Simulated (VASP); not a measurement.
# Gap of NiWO4, level by level, part 4 of 7

Wanted: bands and gap of NiWO4 from one functional after another. The start is a cell from a database of measured crystal structures.

VASP 6.6.1, plane waves and PAW; the level of theory is named at each step.

Still holding for the runs below: The magnetic state follows from one typed start and may not be the lowest. Experiment finds antiferromagnetic order in this phase (below 62 K, arxiv:1705.11137), so this ferromagnetic run describes another state. Spin-orbit coupling is off here; with elements this heavy it splits and shifts levels by tenths of an eV or more.

So far, least gap on mesh and path (eV): step 2 (bands, level LDA, k 3×3×3) 0.0978; step 3 (bands, level PBEsol, k 3×3×3) 0.304; step 4 (bands, level r2SCAN, k 3×3×3) 1.47; step 5 (bands, level TB-mBJ, k 3×3×3) 2.84.

## 6. Bands with LAK, k 3×3×3

This step: LAK, spin-polarised from a ferromagnetic start; plane waves and PAW (Ni, W, O) (VASP 6.6.1).

LAK is a meta-GGA built to open gaps without exact exchange.

Input file INCAR:

```
SYSTEM = NiWO4
PREC = Accurate
ENCUT = 520
EDIFF = 1E-06
NELM = 100
ISMEAR = 0
SIGMA = 0.02
LREAL = .FALSE.
ALGO = Normal
METAGGA = LAK
LASPH = .TRUE.
NBANDS = 76
ISPIN = 2
MAGMOM = 1 1 0 0 0 0 0 0 0 0 0 0
LMAXMIX = 4
LORBIT = 11
LWAVE = .FALSE.
LCHARG = .FALSE.
KPAR = 2
NCORE = 4
```

Input file POSCAR:

```
NiWO4
1.0
    4.5992000000      0.0000000000      0.0000000000
    0.0000000000      5.6606000000      0.0000000000
   -0.0025691944      0.0000000000      4.9067993274
Ni W O
2 2 8
Direct
    0.5000000000      0.6616000000      0.2500000000
    0.5000000000      0.3384000000      0.7500000000
    0.0000000000      0.1786000000      0.2500000000
    0.0000000000      0.8214000000      0.7500000000
    0.2241000000      0.1105000000      0.9204000000
    0.7759000000      0.1105000000      0.5796000000
    0.7759000000      0.8895000000      0.0796000000
    0.2241000000      0.8895000000      0.4204000000
    0.2644000000      0.3772000000      0.3953000000
    0.7356000000      0.3772000000      0.1047000000
    0.7356000000      0.6228000000      0.6047000000
    0.2644000000      0.6228000000      0.8953000000
```

Input file KPOINTS:

```
Automatic mesh
0
Gamma
3 3 3
0 0 0
```

Input file KPOINTS_OPT:

```
Line mode
12
Line-mode
Reciprocal
  0.00000000   0.00000000   0.00000000 GAMMA
  0.00000000   0.00000000   0.50000000 Y

  0.00000000   0.00000000   0.50000000 Y
 -0.49975475   0.00000000   0.50027917 H

 -0.49975475   0.00000000   0.50027917 H
 -0.50000000   0.00000000   0.50000000 C

 -0.50000000   0.00000000   0.50000000 C
 -0.50000000   0.50000000   0.50000000 E

 -0.50000000   0.50000000   0.50000000 E
 -0.50024525   0.50000000   0.49972083 M1

 -0.50024525   0.50000000   0.49972083 M1
 -0.50000000   0.50000000   0.00000000 A

 -0.50000000   0.50000000   0.00000000 A
 -0.50000000   0.00000000   0.00000000 X

 -0.50000000   0.00000000   0.00000000 X
 -0.50024525   0.00000000   0.49972083 H1

 -0.49975475   0.50000000   0.50027917 M
  0.00000000   0.50000000   0.50000000 D

  0.00000000   0.50000000   0.50000000 D
  0.00000000   0.50000000   0.00000000 Z

  0.00000000   0.00000000   0.50000000 Y
  0.00000000   0.50000000   0.50000000 D
```

Potentials, in the order of the species: Ni, W and O (PBE family, release 64).

Launch:

```bash
mpirun -np 8 vasp_std
```

The log of the run:

```text
[... set-up lines as in an earlier step ...]
 entering main loop
       N       E                     dE             d eps       ncg     rms          rms(c)
DAV:   1     0.929330960630E+03    0.92933E+03   -0.34640E+04  3040   0.115E+03
DAV:   2     0.102455625573E+03   -0.82688E+03   -0.73040E+03  3168   0.347E+02
DAV:   3    -0.768340211833E+01   -0.11014E+03   -0.10161E+03  3420   0.131E+02
DAV:   4    -0.116937054439E+02   -0.40103E+01   -0.39582E+01  3536   0.270E+01
[...]
DAV:  16     0.480969898030E+02   -0.85806E-05   -0.86046E-06  4204   0.330E-02    0.813E-03
DAV:  17     0.480969959067E+02    0.61038E-05   -0.13468E-06  2424   0.685E-03    0.652E-03
DAV:  18     0.480969953705E+02   -0.53628E-06   -0.30423E-07  1640   0.372E-03
   1 F= 0.48096995E+02 E0= 0.48096995E+02  d E =-.136508E-53  mag=     4.0000
 Start KPOINTS_OPT (optional k-point list driver)
k-point batch [1-10\132]
       N       E                     dE             ncg
DAV:   1     0.701659589687E+04    0.12277E+04     3040
DAV:   2    -0.958263818366E+03   -0.79749E+04     3088
DAV:   3    -0.203405139453E+04   -0.10758E+04     3404
DAV:   4    -0.207233802011E+04   -0.38287E+02     3488
DAV:   5    -0.207276146242E+04   -0.42344E+00     3976
DAV:   6    -0.207277089591E+04   -0.94335E-02     3652
DAV:   7    -0.207277139984E+04   -0.50392E-03     4344
DAV:   8    -0.207277140170E+04   -0.18652E-05     3016
DAV:   9    -0.207277140177E+04   -0.71504E-07     2336
[...]
k-point batch [131-132\132]
       N       E                     dE             ncg
DAV:   1     0.151352760974E+05   -0.26672E+04      608
DAV:   2     0.135522413271E+05   -0.15830E+04      632
DAV:   3     0.133420482405E+05   -0.21019E+03      680
DAV:   4     0.133346459982E+05   -0.74022E+01      712
DAV:   5     0.133345633284E+05   -0.82670E-01      792
DAV:   6     0.133345616708E+05   -0.16576E-02      740
DAV:   7     0.133345615940E+05   -0.76807E-04      888
DAV:   8     0.133345615937E+05   -0.29964E-06      596
```

Run time: 4.1 min. Hardware: 8 MPI ranks of Intel Xeon 6975P-C (Granite Rapids), shared host; peak memory 2.2 GiB.

Parts of OUTCAR (step 6):

```text
  Total        2.1286112      4.1584567      2.2935193      0.0000000      0.0000000      2.5340581
  in kB       26.6970857     52.1554510     28.7653677      0.0000000      0.0000000     31.7822094
  external PRESSURE =      35.8726348 kB  Pullay stress =       0.0000000 kB

 POSITION                                       TOTAL-FORCE (eV/Angst)
 -----------------------------------------------------------------------------------
      2.29896      3.74505      1.22670         0.000000     -0.239804     -0.000000
      2.29767      1.91555      3.68010        -0.000000      0.239804      0.000000
     -0.00064      1.01098      1.22670         0.000000     -0.316664      0.000000
     -0.00193      4.64962      3.68010        -0.000000      0.316664      0.000000
      1.02832      0.62550      4.51622        -0.727728     -0.154570      0.834413
      3.56703      0.62550      2.84398         0.727728     -0.154570     -0.834413
      3.56831      5.03510      0.39058         0.727728      0.154570     -0.834413
      1.02960      5.03510      2.06282        -0.727728      0.154570      0.834413
      1.21501      2.13518      1.93966        -0.190752      0.079655      0.278379
      3.38290      2.13518      0.51374         0.190752      0.079655     -0.278379
      3.38162      3.52542      2.96714         0.190752     -0.079655     -0.278379
      1.21373      3.52542      4.39306        -0.190752     -0.079655      0.278379
 -----------------------------------------------------------------------------------
    total drift:                                0.000000      0.000000     -0.000000

  FREE ENERGIE OF THE ION-ELECTRON SYSTEM (eV)
  ---------------------------------------------------
  free  energy   TOTEN  =        48.0969953705 eV

  energy  without entropy=       48.0969953705  energy(sigma->0) =       48.09699537

 magnetization (x)
# of ion       s       p       d       tot
------------------------------------------
    1        0.005   0.004   1.681   1.690
    2        0.005   0.004   1.681   1.690
    3        0.003   0.005   0.080   0.088
    4        0.003   0.005   0.080   0.088
    5        0.006   0.037   0.000   0.042
    6        0.006   0.037   0.000   0.042
    7        0.006   0.037   0.000   0.042
    8        0.006   0.037   0.000   0.042
    9        0.009   0.052   0.000   0.062
   10        0.009   0.052   0.000   0.062
   11        0.009   0.052   0.000   0.062
   12        0.009   0.052   0.000   0.062
--------------------------------------------------
tot          0.077   0.375   3.521   3.973

[... 2 parts as in an earlier step ...]

[... 1 further part left out ...]
[key lines of the parts left out:]
E-fermi :   4.0694
```

At this level the cell is under a pressure of 3.6 GPa, so at these settings it is away from equilibrium.

Spin up. The electronic bands at the labelled points (eV, zero at the valence-band top; v1 is the highest filled band, c1 the lowest empty one):

| point | v4 | v3 | v2 | v1 | c1 | c2 | c3 | c4 |
| --- | --- | --- | --- | --- | --- | --- | --- | --- |
| Γ | -1.15 | -1.06 | -0.93 | -0.23 | 2.89 | 2.98 | 3.20 | 3.26 |
| 0.45 of the way | -1.17 | -0.89 | -0.66 | -0.18 | 2.85 | 3.04 | 3.14 | 3.18 |
| Y | -0.93 | -0.93 | -0.27 | -0.27 | 2.88 | 2.88 | 3.15 | 3.15 |
| 0.45 of the way | -0.94 | -0.92 | -0.53 | -0.19 | 2.77 | 3.00 | 3.10 | 3.35 |
| H | -0.60 | -0.60 | -0.47 | -0.47 | 3.00 | 3.00 | 3.21 | 3.21 |
| 0.45 of the way | -0.60 | -0.60 | -0.47 | -0.47 | 3.00 | 3.00 | 3.21 | 3.21 |
| C | -0.60 | -0.60 | -0.47 | -0.47 | 3.00 | 3.00 | 3.21 | 3.21 |
| 0.45 of the way | -0.80 | -0.80 | -0.51 | -0.51 | 2.96 | 2.96 | 3.29 | 3.29 |
| E | -1.07 | -1.07 | -0.65 | -0.65 | 2.91 | 2.91 | 3.41 | 3.41 |
| 0.47 of the way | -1.07 | -1.07 | -0.65 | -0.65 | 2.91 | 2.92 | 3.41 | 3.41 |
| M1 | -1.07 | -1.07 | -0.65 | -0.65 | 2.91 | 2.92 | 3.41 | 3.41 |
| 0.45 of the way | -1.16 | -0.80 | -0.68 | -0.60 | 2.67 | 3.22 | 3.33 | 3.41 |
| A | -0.96 | -0.92 | -0.91 | -0.63 | 2.89 | 2.91 | 3.23 | 3.57 |
| 0.55 of the way | -0.93 | -0.74 | -0.68 | -0.57 | 2.89 | 2.90 | 3.15 | 3.43 |
| X | -0.91 | -0.76 | -0.58 | -0.22 | 2.89 | 2.89 | 3.09 | 3.38 |
| 0.45 of the way | -0.77 | -0.77 | -0.58 | -0.24 | 2.80 | 3.07 | 3.13 | 3.30 |
| H1 | -0.60 | -0.60 | -0.47 | -0.47 | 3.00 | 3.00 | 3.21 | 3.21 |
| jump to M | -1.07 | -1.07 | -0.65 | -0.65 | 2.91 | 2.92 | 3.41 | 3.41 |
| 0.55 of the way | -1.05 | -0.73 | -0.35 | -0.27 | 2.77 | 2.88 | 3.26 | 3.36 |
| D | -0.53 | -0.53 | -0.47 | -0.47 | 2.82 | 2.82 | 3.31 | 3.31 |
| 0.45 of the way | -0.83 | -0.66 | -0.48 | -0.27 | 2.63 | 3.17 | 3.20 | 3.34 |
| Z | -1.03 | -0.72 | -0.69 | -0.09 | 2.48 | 3.19 | 3.32 | 3.47 |
| jump to Y | -0.93 | -0.93 | -0.27 | -0.27 | 2.88 | 2.88 | 3.15 | 3.15 |
| 0.45 of the way | -1.04 | -1.04 | -0.23 | -0.23 | 2.85 | 2.85 | 3.23 | 3.23 |
| D | -0.53 | -0.53 | -0.47 | -0.47 | 2.82 | 2.82 | 3.31 | 3.31 |

Of the projections kept (Ni, W, O), the largest for each band there; the rest of the weight can lie on other orbitals:

| point | v4 | v3 | v2 | v1 | c1 | c2 | c3 | c4 |
| --- | --- | --- | --- | --- | --- | --- | --- | --- |
| Γ | Ni 0.54 | O 0.73 | O 0.76 | Ni 0.48 | W 0.75 | W 0.73 | W 0.67 | W 0.69 |
| Y | O 0.53 | O 0.53 | O 0.50 | O 0.50 | W 0.67 | W 0.67 | W 0.70 | W 0.70 |
| H | O 0.56 | O 0.56 | Ni 0.48 | Ni 0.48 | W 0.71 | W 0.71 | W 0.69 | W 0.69 |
| C | O 0.56 | O 0.56 | Ni 0.48 | Ni 0.48 | W 0.71 | W 0.71 | W 0.69 | W 0.69 |
| E | Ni 0.54 | Ni 0.54 | O 0.54 | O 0.54 | W 0.78 | W 0.78 | W 0.63 | W 0.63 |
| M1 | Ni 0.54 | Ni 0.54 | O 0.54 | O 0.54 | W 0.78 | W 0.78 | W 0.63 | W 0.63 |

The gap is 1.77 eV, indirect. Against LDA that is +1.67 eV; this run took 2.4 times the core time.

## 7. Bands with SCAN, k 3×3×3

This step: SCAN, spin-polarised from a ferromagnetic start; plane waves and PAW (Ni, W, O) (VASP 6.6.1).

SCAN adds the kinetic-energy density; it is numerically more delicate than r2SCAN.

INCAR, as its differences from that of step 6:

```diff
@@ -9,3 +9,3 @@
 ALGO = Normal
-METAGGA = LAK
+METAGGA = SCAN
 LASPH = .TRUE.
```

POSCAR is that of step 6.

KPOINTS is that of step 6.

KPOINTS_OPT is that of step 6.

Launch:

```bash
mpirun -np 8 vasp_std
```

The log of the run:

```text
[... set-up lines as in an earlier step ...]
 entering main loop
       N       E                     dE             d eps       ncg     rms          rms(c)
DAV:   1     0.662638799803E+03    0.66264E+03   -0.35254E+04  3040   0.117E+03
DAV:   2    -0.175917713728E+03   -0.83856E+03   -0.74146E+03  3184   0.353E+02
DAV:   3    -0.289474424023E+03   -0.11356E+03   -0.10492E+03  3396   0.133E+02
DAV:   4    -0.293565947847E+03   -0.40915E+01   -0.40497E+01  3520   0.275E+01
[...]
DAV:  19    -0.245480134247E+03   -0.37405E-05   -0.46903E-07  1640   0.400E-03    0.213E-03
DAV:  20    -0.245480137713E+03   -0.34660E-05   -0.29657E-07  1628   0.317E-03    0.997E-04
DAV:  21    -0.245480138094E+03   -0.38148E-06   -0.14093E-07  1616   0.194E-03
   1 F= -.24548014E+03 E0= -.24548014E+03  d E =-.428840E-28  mag=     4.0000
 Start KPOINTS_OPT (optional k-point list driver)
k-point batch [1-10\132]
       N       E                     dE             ncg
DAV:   1     0.680962293493E+04    0.10207E+04     3040
DAV:   2    -0.110197630260E+04   -0.79116E+04     3112
DAV:   3    -0.218141411665E+04   -0.10794E+04     3376
DAV:   4    -0.222065056762E+04   -0.39236E+02     3472
DAV:   5    -0.222107927155E+04   -0.42870E+00     3872
DAV:   6    -0.222108930615E+04   -0.10035E-01     3672
DAV:   7    -0.222108981818E+04   -0.51203E-03     4288
DAV:   8    -0.222108982009E+04   -0.19103E-05     3036
DAV:   9    -0.222108982016E+04   -0.72465E-07     2184
[...]
k-point batch [131-132\132]
       N       E                     dE             ncg
DAV:   1     0.150946352314E+05   -0.27079E+04      608
DAV:   2     0.135252650921E+05   -0.15694E+04      624
DAV:   3     0.133128848753E+05   -0.21238E+03      680
DAV:   4     0.133050011453E+05   -0.78837E+01      696
DAV:   5     0.133049161486E+05   -0.84997E-01      784
DAV:   6     0.133049140361E+05   -0.21125E-02      728
DAV:   7     0.133049139211E+05   -0.11501E-03      888
DAV:   8     0.133049139207E+05   -0.41833E-06      624
```

Wall time 4.2 min (8 MPI ranks); peak memory 2.2 GiB.

From OUTCAR (step 7):

```text
  Total       -3.9968366     -2.1840519     -4.3682874      0.0000000      0.0000000      2.4321729
  in kB      -50.1284089    -27.3924247    -54.7871526      0.0000000      0.0000000     30.5043636
  external PRESSURE =     -44.1026621 kB  Pullay stress =       0.0000000 kB

 POSITION                                       TOTAL-FORCE (eV/Angst)
 -----------------------------------------------------------------------------------
      2.29896      3.74505      1.22670         0.000000     -0.277955     -0.000000
      2.29767      1.91555      3.68010         0.000000      0.277955     -0.000000
     -0.00064      1.01098      1.22670         0.000000     -0.272707     -0.000000
     -0.00193      4.64962      3.68010         0.000000      0.272707     -0.000000
      1.02832      0.62550      4.51622        -0.827592     -0.107176      0.909507
      3.56703      0.62550      2.84398         0.827592     -0.107176     -0.909507
      3.56831      5.03510      0.39058         0.827592      0.107176     -0.909507
      1.02960      5.03510      2.06282        -0.827592      0.107176      0.909507
      1.21501      2.13518      1.93966        -0.344770     -0.121969      0.149652
      3.38290      2.13518      0.51374         0.344770     -0.121969     -0.149652
      3.38162      3.52542      2.96714         0.344770      0.121969     -0.149652
      1.21373      3.52542      4.39306        -0.344770      0.121969      0.149652
 -----------------------------------------------------------------------------------
    total drift:                                0.000000      0.000000     -0.000000

  FREE ENERGIE OF THE ION-ELECTRON SYSTEM (eV)
  ---------------------------------------------------
  free  energy   TOTEN  =      -245.4801380944 eV

  energy  without entropy=     -245.4801380944  energy(sigma->0) =     -245.48013809

 magnetization (x)
# of ion       s       p       d       tot
------------------------------------------
    1        0.007   0.006   1.660   1.673
    2        0.007   0.006   1.660   1.673
    3        0.005   0.005   0.085   0.095
    4        0.005   0.005   0.085   0.095
    5        0.006   0.037   0.000   0.043
    6        0.006   0.037   0.000   0.043
    7        0.006   0.037   0.000   0.043
    8        0.006   0.037   0.000   0.043
    9        0.009   0.052   0.000   0.062
   10        0.009   0.052   0.000   0.062
   11        0.009   0.052   0.000   0.062
   12        0.009   0.052   0.000   0.062
--------------------------------------------------
tot          0.086   0.378   3.490   3.954

[... 2 parts as in an earlier step ...]

[... 1 further part left out ...]
[key lines of the parts left out:]
E-fermi :   3.7374
```

At this level the cell is under a tension of 4.4 GPa, so at these settings it is away from equilibrium.

Spin up. Electronic bands along the path, in eV, zero at the valence-band top; v1 is the highest filled band, c1 the lowest empty one:

| point | v4 | v3 | v2 | v1 | c1 | c2 | c3 | c4 |
| --- | --- | --- | --- | --- | --- | --- | --- | --- |
| Γ | -1.02 | -0.97 | -0.80 | -0.17 | 2.84 | 2.95 | 3.18 | 3.23 |
| 0.45 of the way | -0.99 | -0.77 | -0.61 | -0.13 | 2.81 | 3.00 | 3.12 | 3.14 |
| Y | -0.76 | -0.76 | -0.21 | -0.21 | 2.81 | 2.81 | 3.12 | 3.12 |
| 0.45 of the way | -0.85 | -0.80 | -0.45 | -0.13 | 2.70 | 2.96 | 3.06 | 3.33 |
| H | -0.47 | -0.47 | -0.40 | -0.40 | 2.95 | 2.95 | 3.18 | 3.19 |
| 0.45 of the way | -0.47 | -0.47 | -0.40 | -0.40 | 2.95 | 2.95 | 3.18 | 3.19 |
| C | -0.47 | -0.47 | -0.40 | -0.40 | 2.95 | 2.95 | 3.19 | 3.19 |
| 0.45 of the way | -0.69 | -0.69 | -0.41 | -0.41 | 2.92 | 2.92 | 3.26 | 3.26 |
| E | -1.02 | -1.02 | -0.51 | -0.51 | 2.87 | 2.87 | 3.39 | 3.39 |
| 0.47 of the way | -1.02 | -1.02 | -0.51 | -0.51 | 2.87 | 2.87 | 3.39 | 3.39 |
| M1 | -1.02 | -1.02 | -0.51 | -0.51 | 2.87 | 2.87 | 3.39 | 3.39 |
| 0.45 of the way | -1.11 | -0.62 | -0.54 | -0.54 | 2.63 | 3.16 | 3.30 | 3.38 |
| A | -0.87 | -0.86 | -0.83 | -0.45 | 2.85 | 2.88 | 3.19 | 3.52 |
| 0.55 of the way | -0.83 | -0.63 | -0.54 | -0.52 | 2.86 | 2.86 | 3.11 | 3.42 |
| X | -0.85 | -0.61 | -0.51 | -0.16 | 2.85 | 2.86 | 3.04 | 3.35 |
| 0.45 of the way | -0.68 | -0.63 | -0.50 | -0.17 | 2.77 | 3.04 | 3.08 | 3.26 |
| H1 | -0.47 | -0.47 | -0.40 | -0.40 | 2.95 | 2.95 | 3.18 | 3.19 |
| jump to M | -1.02 | -1.02 | -0.51 | -0.51 | 2.87 | 2.87 | 3.39 | 3.39 |
| 0.55 of the way | -0.88 | -0.62 | -0.29 | -0.20 | 2.71 | 2.84 | 3.22 | 3.33 |
| D | -0.49 | -0.49 | -0.40 | -0.40 | 2.77 | 2.77 | 3.28 | 3.28 |
| 0.45 of the way | -0.76 | -0.58 | -0.42 | -0.20 | 2.59 | 3.13 | 3.16 | 3.30 |
| Z | -0.91 | -0.65 | -0.63 | 0.00 | 2.42 | 3.15 | 3.31 | 3.42 |
| jump to Y | -0.76 | -0.76 | -0.21 | -0.21 | 2.81 | 2.81 | 3.12 | 3.12 |
| 0.45 of the way | -0.90 | -0.90 | -0.17 | -0.17 | 2.80 | 2.80 | 3.20 | 3.20 |
| D | -0.49 | -0.49 | -0.40 | -0.40 | 2.77 | 2.77 | 3.28 | 3.28 |

Of the projections kept (Ni, W, O), the largest for each band there; the rest of the weight can lie on other orbitals:

| point | v4 | v3 | v2 | v1 | c1 | c2 | c3 | c4 |
| --- | --- | --- | --- | --- | --- | --- | --- | --- |
| Γ | Ni 0.60 | O 0.79 | O 0.71 | Ni 0.47 | W 0.74 | W 0.73 | W 0.66 | W 0.69 |
| Y | O 0.50 | O 0.50 | O 0.52 | O 0.52 | W 0.66 | W 0.66 | W 0.70 | W 0.70 |
| H | O 0.56 | O 0.56 | Ni 0.47 | Ni 0.47 | W 0.70 | W 0.70 | W 0.68 | W 0.68 |
| C | O 0.56 | O 0.56 | Ni 0.47 | Ni 0.47 | W 0.70 | W 0.70 | W 0.68 | W 0.68 |
| E | Ni 0.52 | Ni 0.52 | O 0.53 | O 0.53 | W 0.78 | W 0.78 | W 0.62 | W 0.62 |
| M1 | Ni 0.52 | Ni 0.52 | O 0.53 | O 0.53 | W 0.78 | W 0.78 | W 0.62 | W 0.62 |

The gap is 1.65 eV, between states of opposite spin. Against LDA that is +1.55 eV; this run took 2.5 times the core time.

(Part 4 of 7 ends here.)

[Lines on the potential files, build, host, timing and source positions are cut from VASP's logs without a mark.]

[Logs are printed without paths, hosts, clocks, repeated set-up lines and the standing remarks that a program may print on its own settings, such as how far it seeks lower states.]

[Hosts, paths, dates, database ids (printed as entryN), source tags and the programs' standing remarks are cut or masked in the printed files.]

[A measured line is paired with the nearest computed mode of its activity, which favours agreement.]

[In band tables of VASP the shares of atoms and orbitals are scaled to a sum of 1 inside the atoms' spheres.]
